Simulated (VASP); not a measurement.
# BiSb (R3m) in VASP: a series of runs

The runs below take BiSb through single point, with r2SCAN+D4.

Program: VASP 6.6.1. These are calculated values, not measurements. Logs are shortened: lines on timing, memory, paths and dates and some standing lists are left out, and cuts for length are marked.

## (1) The cell of the first run

Symmetry: R3m, No. 160, trigonal system. Conventional cell: a = 4.530 Å, b = 4.530 Å, c = 12.134 Å, α = 90.00°, β = 90.00°, γ = 120.00°. Within 4.0 Å of Sb (site symmetry 3m) lie 6 Bi at 3.06 to 3.59 Å. Within 4.0 Å of Bi (site symmetry 3m) lie 6 Sb at 3.06 to 3.59 Å.

## (2) Single point, r2SCAN+D4

File POSCAR:

```
BiSb
1.0
    2.2651911106      1.3078080922      4.0445989408
   -2.2651911106      1.3078080922      4.0445989408
    0.0000000000     -2.6156172019      4.0445989408
Sb Bi
1 1
Direct
    0.7680310000      0.7680310000      0.7680310000
    0.2319670000      0.2319670000      0.2319670000
```

File INCAR.step1:

```
SYSTEM = BiSb
PREC = Accurate
ENCUT = 550
ISMEAR = 0
SIGMA = 0.01
LREAL = .False.
LASPH = .True.
NELM = 120
NBANDS = 17
GGA = PE
ALGO = Normal
EDIFF = 1E-5
LWAVE = .True.
LCHARG = .False.
GGA_COMPAT = .False.
```

File INCAR.step2:

```
SYSTEM = BiSb
PREC = Accurate
ENCUT = 550
EDIFF = 1E-6
ISMEAR = 0
SIGMA = 0.01
LREAL = .False.
LASPH = .True.
NELM = 120
ALGO = Normal
ISIF = 2
LWAVE = .False.
LCHARG = .False.
METAGGA = R2SCAN
LMIXTAU = .True.
IVDW = 13
VDW_S6 = 1.0
VDW_S8 = 0.6018749
VDW_A1 = 0.51559235
VDW_A2 = 5.77342911
NBANDS = 17
ISTART = 1
GGA_COMPAT = .False.
```

File KPOINTS:

```
Automatic mesh
0
Gamma
  5 5 5
  0 0 0
```

Potentials or basis: VASP PAW PBE potentials, release 64 (Sb, Bi_d).

Run with:

```console
cat potpaw_PBE.64/Sb/POTCAR potpaw_PBE.64/Bi_d/POTCAR > POTCAR
cp INCAR.step1 INCAR
mpirun -np 1 vasp_std > vasp.out
cp INCAR.step2 INCAR
mpirun -np 1 vasp_std > vasp.out
```

OUTCAR:

```text
SYSTEM = BiSb
   PREC = Accurate
   ENCUT = 550
   EDIFF = 1E-6
   ISMEAR = 0
   LREAL = .False.
   LASPH = .True.
   NELM = 120
   ISIF = 2
   METAGGA = R2SCAN
   IVDW = 13
   ISTART = 1

 ion  position               nearest neighbor table
   1  0.768  0.768  0.768-   2 3.06   2 3.06   2 3.06   2 3.59   2 3.59   2 3.59
   2  0.232  0.232  0.232-   1 3.06   1 3.06   1 3.06   1 3.59   1 3.59   1 3.59

  LATTYP: Found a trigonal (rhomboedric) cell.
 ALAT       =     4.8166620564
 COS(alpha) =     0.5576690383

  Lattice vectors:

 A1 = (   2.2651911106,   1.3078080922,   4.0445989408)
 A2 = (  -2.2651911106,   1.3078080922,   4.0445989408)
 A3 = (   0.0000000000,  -2.6156172019,   4.0445989408)

Analysis of symmetry for initial positions (statically):
=====================================================================
 Subroutine PRICEL returns:
 Original cell was already a primitive cell.

 Routine SETGRP: Setting up the symmetry group for a
 trigonal (rhombohedral) supercell.

 Subroutine GETGRP returns: Found  6 space group operations
 (whereof  6 operations were pure point group operations)
 out of a pool of 12 trial point group operations.

The static configuration has the point symmetry C_3v.

Analysis of symmetry for dynamics (positions and initial velocities):
=====================================================================
 Subroutine PRICEL returns:
 Original cell was already a primitive cell.

 Routine SETGRP: Setting up the symmetry group for a
 trigonal (rhombohedral) supercell.

 Subroutine GETGRP returns: Found  6 space group operations
 (whereof  6 operations were pure point group operations)
 out of a pool of 12 trial point group operations.

The dynamic configuration has the point symmetry C_3v.

 Subroutine INISYM returns: Found  6 space group operations
 (whereof  6 operations are pure point group operations),
 and found     1 'primitive' translations

----------------------------------------------------------------------------------------

                                     Primitive cell

  volume of cell :      71.8912

  direct lattice vectors                    reciprocal lattice vectors
     2.265191111  1.307808092  4.044598941     0.220731928  0.127439664  0.082414445
    -2.265191111  1.307808092  4.044598941    -0.220731928  0.127439664  0.082414445
     0.000000000 -2.615617202  4.044598941     0.000000000 -0.254879327  0.082414413

  length of vectors
[... 76 lines left out ...]
   EDIFF  = 0.1E-05   stopping-criterion for ELM
   LREAL  =      F    real-space projection
   EDIFFG = 0.1E-04   stopping-criterion for IOM
   NSW    =      0    number of steps for IOM
   IBRION =     -1    ionic relax: 0-MD 1-quasi-New 2-CG
   NFREE  =      0    steps in history (QN), initial steepest desc. (CG)
   ISIF   =      2    stress and relaxation
   ISYM   =      2    0-nonsym 1-usesym 2-fastsym
   POTIM  = 0.5000    time-step for ionic-motion
   TEBEG  =    0.0;   TEEND  =   0.0 temperature during run
   PSTRESS=    0.0 pullay stress
   NELECT =      20.0000    total number of electrons
   NUPDOWN=      -1.0000    fix difference up-down
   EMIN   =  10.00;   EMAX   =-10.00  energy-range for DOS
   EFERMI =   0.00;   METHOD = LEGACY
   ISMEAR =     0;   SIGMA  =   0.01  broadening in eV -4-tet -1-fermi 0-gaus
   EFERMI_NEDOS =   21; number of points for ismear=-14 and -15
   IALGO  =     38    algorithm
   IMIX   =      4    mixing-type and parameters
     AMIX     =   0.40;   BMIX     =  1.00
     AMIX_MAG =   1.60;   BMIX_MAG =  1.00
  volume/ion in A,a.u.               =      35.95       242.57
  Fermi-wavevector in a.u.,A,eV,Ry     =   1.068709  2.019568 15.539753  1.142140
  Thomas-Fermi vector in A             =   2.204366
   LORBIT       =      0    0 simple, 1 ext, 2 COOP (PROOUT), +10 PAW based schemes
   METAGGA = R2SCAN    functional components
   LHFCALC =     F    Hartree Fock is set to
   AEXX    =    0.0000 exact exchange contribution
   IVDW    =    13    specifies the selected vdW correction
   LEPSILON=     F    determine dielectric tensor
   LRPA    =     F    only Hartree local field effects (RPA)
 non-spin polarized calculation
 Gauss-broadening in eV      SIGMA  =   0.01
  energy-cutoff  :      550.00
  volume of cell :       71.89
 maximum number of plane-waves:      2118
 NGX is ok and might be reduce to    40
   NGX = 19   NGY = 19   NGZ = 19

 number of electron      19.9999999 magnetization

 Free energy of the ion-electron system (eV)
  ---------------------------------------------------
  ext. energy  EPLUGINS =         0.00000000
  ---------------------------------------------------
  free energy    TOTEN  =       -84.22871532 eV

  energy without entropy =      -84.22871532  energy(sigma->0) =      -84.22871532

 E-fermi :   5.6412     XC(G=0):  -9.6470

 val. band max:        5.5110454994   @ k =   0.4000   0.2000   0.2000
 cond. band min:       5.9158603778   @ k =   0.4000   0.0000  -0.0000
 fundamental gap:      0.4048148783
 Fermi energy:         5.6412335327

 k-point     1 :       0.0000    0.0000    0.0000
  band No.  band energies     occupation
      1     -18.0210      2.00000
      2     -18.0210      2.00000
      3     -18.0080      2.00000
      4     -18.0059      2.00000
      5     -18.0059      2.00000
      6      -7.3656      2.00000
[... 357 lines left out ...]
      4     -18.0029      2.00000
      5     -18.0016      2.00000
      6      -6.1315      2.00000
[... 9 lines left out ...]
     16      13.6454      0.00000
     17      15.6504      0.00000

------------------------ aborting loop because EDIFF is reached ----------------------------------------

  DFT-D4 for vdW energy calculation

  Edisp (eV):   -0.30038

  FORCE on cell =-STRESS in cart. coord.  units (eV):
  Direction    XX          YY          ZZ          XY          YZ          ZX
  --------------------------------------------------------------------------------------
  -------------------------------------------------------------------------------------
  Total      -1.42709    -1.42709    -1.41474     0.00000     0.00000     0.00000
  in kB     -31.80433   -31.80432   -31.52899     0.00000     0.00000     0.00000
  external pressure =      -31.71 kB  Pullay stress =        0.00 kB

 VOLUME and BASIS-vectors are now :
 -----------------------------------------------------------------------------
  energy-cutoff  :      550.00
  volume of cell :       71.89
      direct lattice vectors                 reciprocal lattice vectors
     2.265191111  1.307808092  4.044598941     0.220731928  0.127439664  0.082414445
    -2.265191111  1.307808092  4.044598941    -0.220731928  0.127439664  0.082414445
     0.000000000 -2.615617202  4.044598941     0.000000000 -0.254879327  0.082414413

 POSITION                                       TOTAL-FORCE (eV/Angst)
 -----------------------------------------------------------------------------------
      0.00000     -0.00000      9.31913         0.000000     -0.000000      0.371215
      0.00000     -0.00000      2.81464         0.000000      0.000000     -0.371215
 -----------------------------------------------------------------------------------
    total drift:                                0.000000      0.000005     -0.001698

  FREE ENERGIE OF THE ION-ELECTRON SYSTEM (eV)
  ---------------------------------------------------
  free  energy   TOTEN  =       -84.5290907799 eV

  energy  without entropy=      -84.5290907799  energy(sigma->0) =      -84.52909078
```

OUTCAR.step1:

```text
SYSTEM = BiSb
   PREC = Accurate
   ENCUT = 550
   ISMEAR = 0
   LREAL = .False.
   LASPH = .True.
[... 595 lines left out ...]
      0.00000     -0.00000      9.31913         0.000000     -0.000000      0.198523
      0.00000     -0.00000      2.81464         0.000000      0.000000     -0.198523
 -----------------------------------------------------------------------------------
    total drift:                                0.000000      0.000005     -0.000260

  FREE ENERGIE OF THE ION-ELECTRON SYSTEM (eV)
  ---------------------------------------------------
  free  energy   TOTEN  =        -8.0670797209 eV

  energy  without entropy=       -8.0670797209  energy(sigma->0) =       -8.06707972
```

OSZICAR.step1:

```text
N       E                     dE             d eps       ncg     rms          rms(c)
DAV:   1     0.158627059159E+03    0.15863E+03   -0.10170E+04   646   0.122E+03
DAV:   2     0.419432770358E+01   -0.15443E+03   -0.15106E+03   727   0.305E+02
DAV:   3    -0.774576010530E+01   -0.11940E+02   -0.11854E+02   758   0.930E+01
DAV:   4    -0.807834222066E+01   -0.33258E+00   -0.33241E+00   777   0.171E+01
DAV:   5    -0.809249905267E+01   -0.14157E-01   -0.14156E-01   925   0.318E+00    0.197E+00
DAV:   6    -0.806524336998E+01    0.27256E-01   -0.11214E-01   845   0.207E+00    0.110E+00
DAV:   7    -0.806640776231E+01   -0.11644E-02   -0.16745E-02   729   0.749E-01    0.558E-01
DAV:   8    -0.806707094616E+01   -0.66318E-03   -0.30549E-03   727   0.358E-01    0.466E-02
DAV:   9    -0.806705553379E+01    0.15412E-04   -0.32535E-04   768   0.106E-01    0.241E-02
DAV:  10    -0.806707899404E+01   -0.23460E-04   -0.55126E-05   720   0.512E-02    0.376E-03
DAV:  11    -0.806707972092E+01   -0.72688E-06   -0.40338E-06   403   0.149E-02
   1 F= -.80670797E+01 E0= -.80670797E+01  d E =-.426629E-37
```

Wall time 2.3 min (1 thread of Intel Xeon 8259CL, shared host); peak memory 0.26 GiB.

What came out:

```yaml
Free_energy: -84.5291 eV
Pressure: -3.2 GPa
Largest_force: 0.371 eV/Å
Band_gap_on_the_k_mesh: 0.40 eV (least direct gap 0.58 eV)
Dispersion_energy_per_atom: -0.150 eV
```

Forces in eV/Å, atoms in the order of the input:
```
Sb   0.000  0.000  0.371
Bi   0.000  0.000 -0.371
```

Levels at points of the mesh, in eV from the valence-band top:
| k point | band 8 | band 9 | band 10 | band 11 | band 12 | band 13 |
| --- | --- | --- | --- | --- | --- | --- |
| (0.00, 0.00, 0.00) | -1.69 | -1.35 | -1.35 | 2.27 | 2.84 | 2.84 |

Caveat: the cell stands under tension; the PAW data sets were made with another functional, which shifts forces and pressure a little; spin-orbit coupling is left out, which moves the levels of the heavy elements; an odd mesh through Γ misses points on the zone boundary, where band edges can lie.

## (3) Single point, r2SCAN+D4

This run uses another cell than the first one, of 36.86 Å³/atom.

File POSCAR:

```
BiSb
1.0
    2.2841475661      1.3187526018      4.0784465307
   -2.2841475661      1.3187526018      4.0784465307
    0.0000000000     -2.6375062296      4.0784465307
Sb Bi
1 1
Direct
    0.7680310000      0.7680310000      0.7680310000
    0.2319670000      0.2319670000      0.2319670000
```

File INCAR.step1:

```
SYSTEM = BiSb
  PREC = Accurate
  ENCUT = 550
  ISMEAR = 0
  SIGMA = 0.01
  LREAL = .FALSE.
  LASPH = .TRUE.
  NELM = 120
  NBANDS = 17
  GGA = PE
  ALGO = Normal
  EDIFF = 1E-5
  LWAVE = .TRUE.
  LCHARG = .FALSE.
  GGA_COMPAT = .FALSE.
```

File INCAR.step2:

```
SYSTEM = BiSb
  PREC = Accurate
  ENCUT = 550
  EDIFF = 1E-6
  ISMEAR = 0
  SIGMA = 0.01
  LREAL = .FALSE.
  LASPH = .TRUE.
  NELM = 120
  ALGO = Normal
  ISIF = 2
  LWAVE = .FALSE.
  LCHARG = .FALSE.
  METAGGA = R2SCAN
  LMIXTAU = .TRUE.
  IVDW = 13
  VDW_S6 = 1.0
  VDW_S8 = 0.6018749
  VDW_A1 = 0.51559235
  VDW_A2 = 5.77342911
  NBANDS = 17
  ISTART = 1
  GGA_COMPAT = .FALSE.
```

File KPOINTS:

```
Automatic mesh
0
G
  5 5 5
  0 0 0
```

Potentials or basis: VASP PAW PBE potentials, release 64 (Sb, Bi_d).

Run with:

```console
cat potpaw_PBE.64/Sb/POTCAR potpaw_PBE.64/Bi_d/POTCAR > POTCAR
cp INCAR.step1 INCAR
mpirun -np 1 vasp_std > vasp.out
cp INCAR.step2 INCAR
mpirun -np 1 vasp_std > vasp.out
```

Run time: 2.1 min. Hardware: 1 thread of Intel Xeon 8259CL, shared host; peak memory 0.26 GiB.

Results (log left out):

* Free energy: -84.4883 eV
* Pressure: -4.1 GPa
* Largest force: 0.478 eV/Å
* Band gap on the k mesh: 0.40 eV (least direct gap 0.54 eV)
* Dispersion energy per atom: -0.147 eV

Forces in eV/Å, atoms in the order of the input:
```
Sb   0.000  0.000  0.478
Bi   0.000  0.000 -0.478
```

Stress tensor (GPa, compression positive):
```
-4.15  0.00  0.00
 0.00 -4.15  0.00
 0.00  0.00 -3.88
```

Levels at points of the mesh, in eV from the valence-band top:
| k point | band 7 | band 8 | band 9 | band 10 | band 11 | band 12 | band 13 | band 14 |
| --- | --- | --- | --- | --- | --- | --- | --- | --- |
| (0.00, 0.00, 0.00) | -6.56 | -1.62 | -1.30 | -1.30 | 2.25 | 2.80 | 2.80 | 6.04 |

Caveat: the cell stands under tension; the PAW data sets were made with another functional, which shifts forces and pressure a little; spin-orbit coupling is left out, which moves the levels of the heavy elements; an odd mesh through Γ misses points on the zone boundary, where band edges can lie.
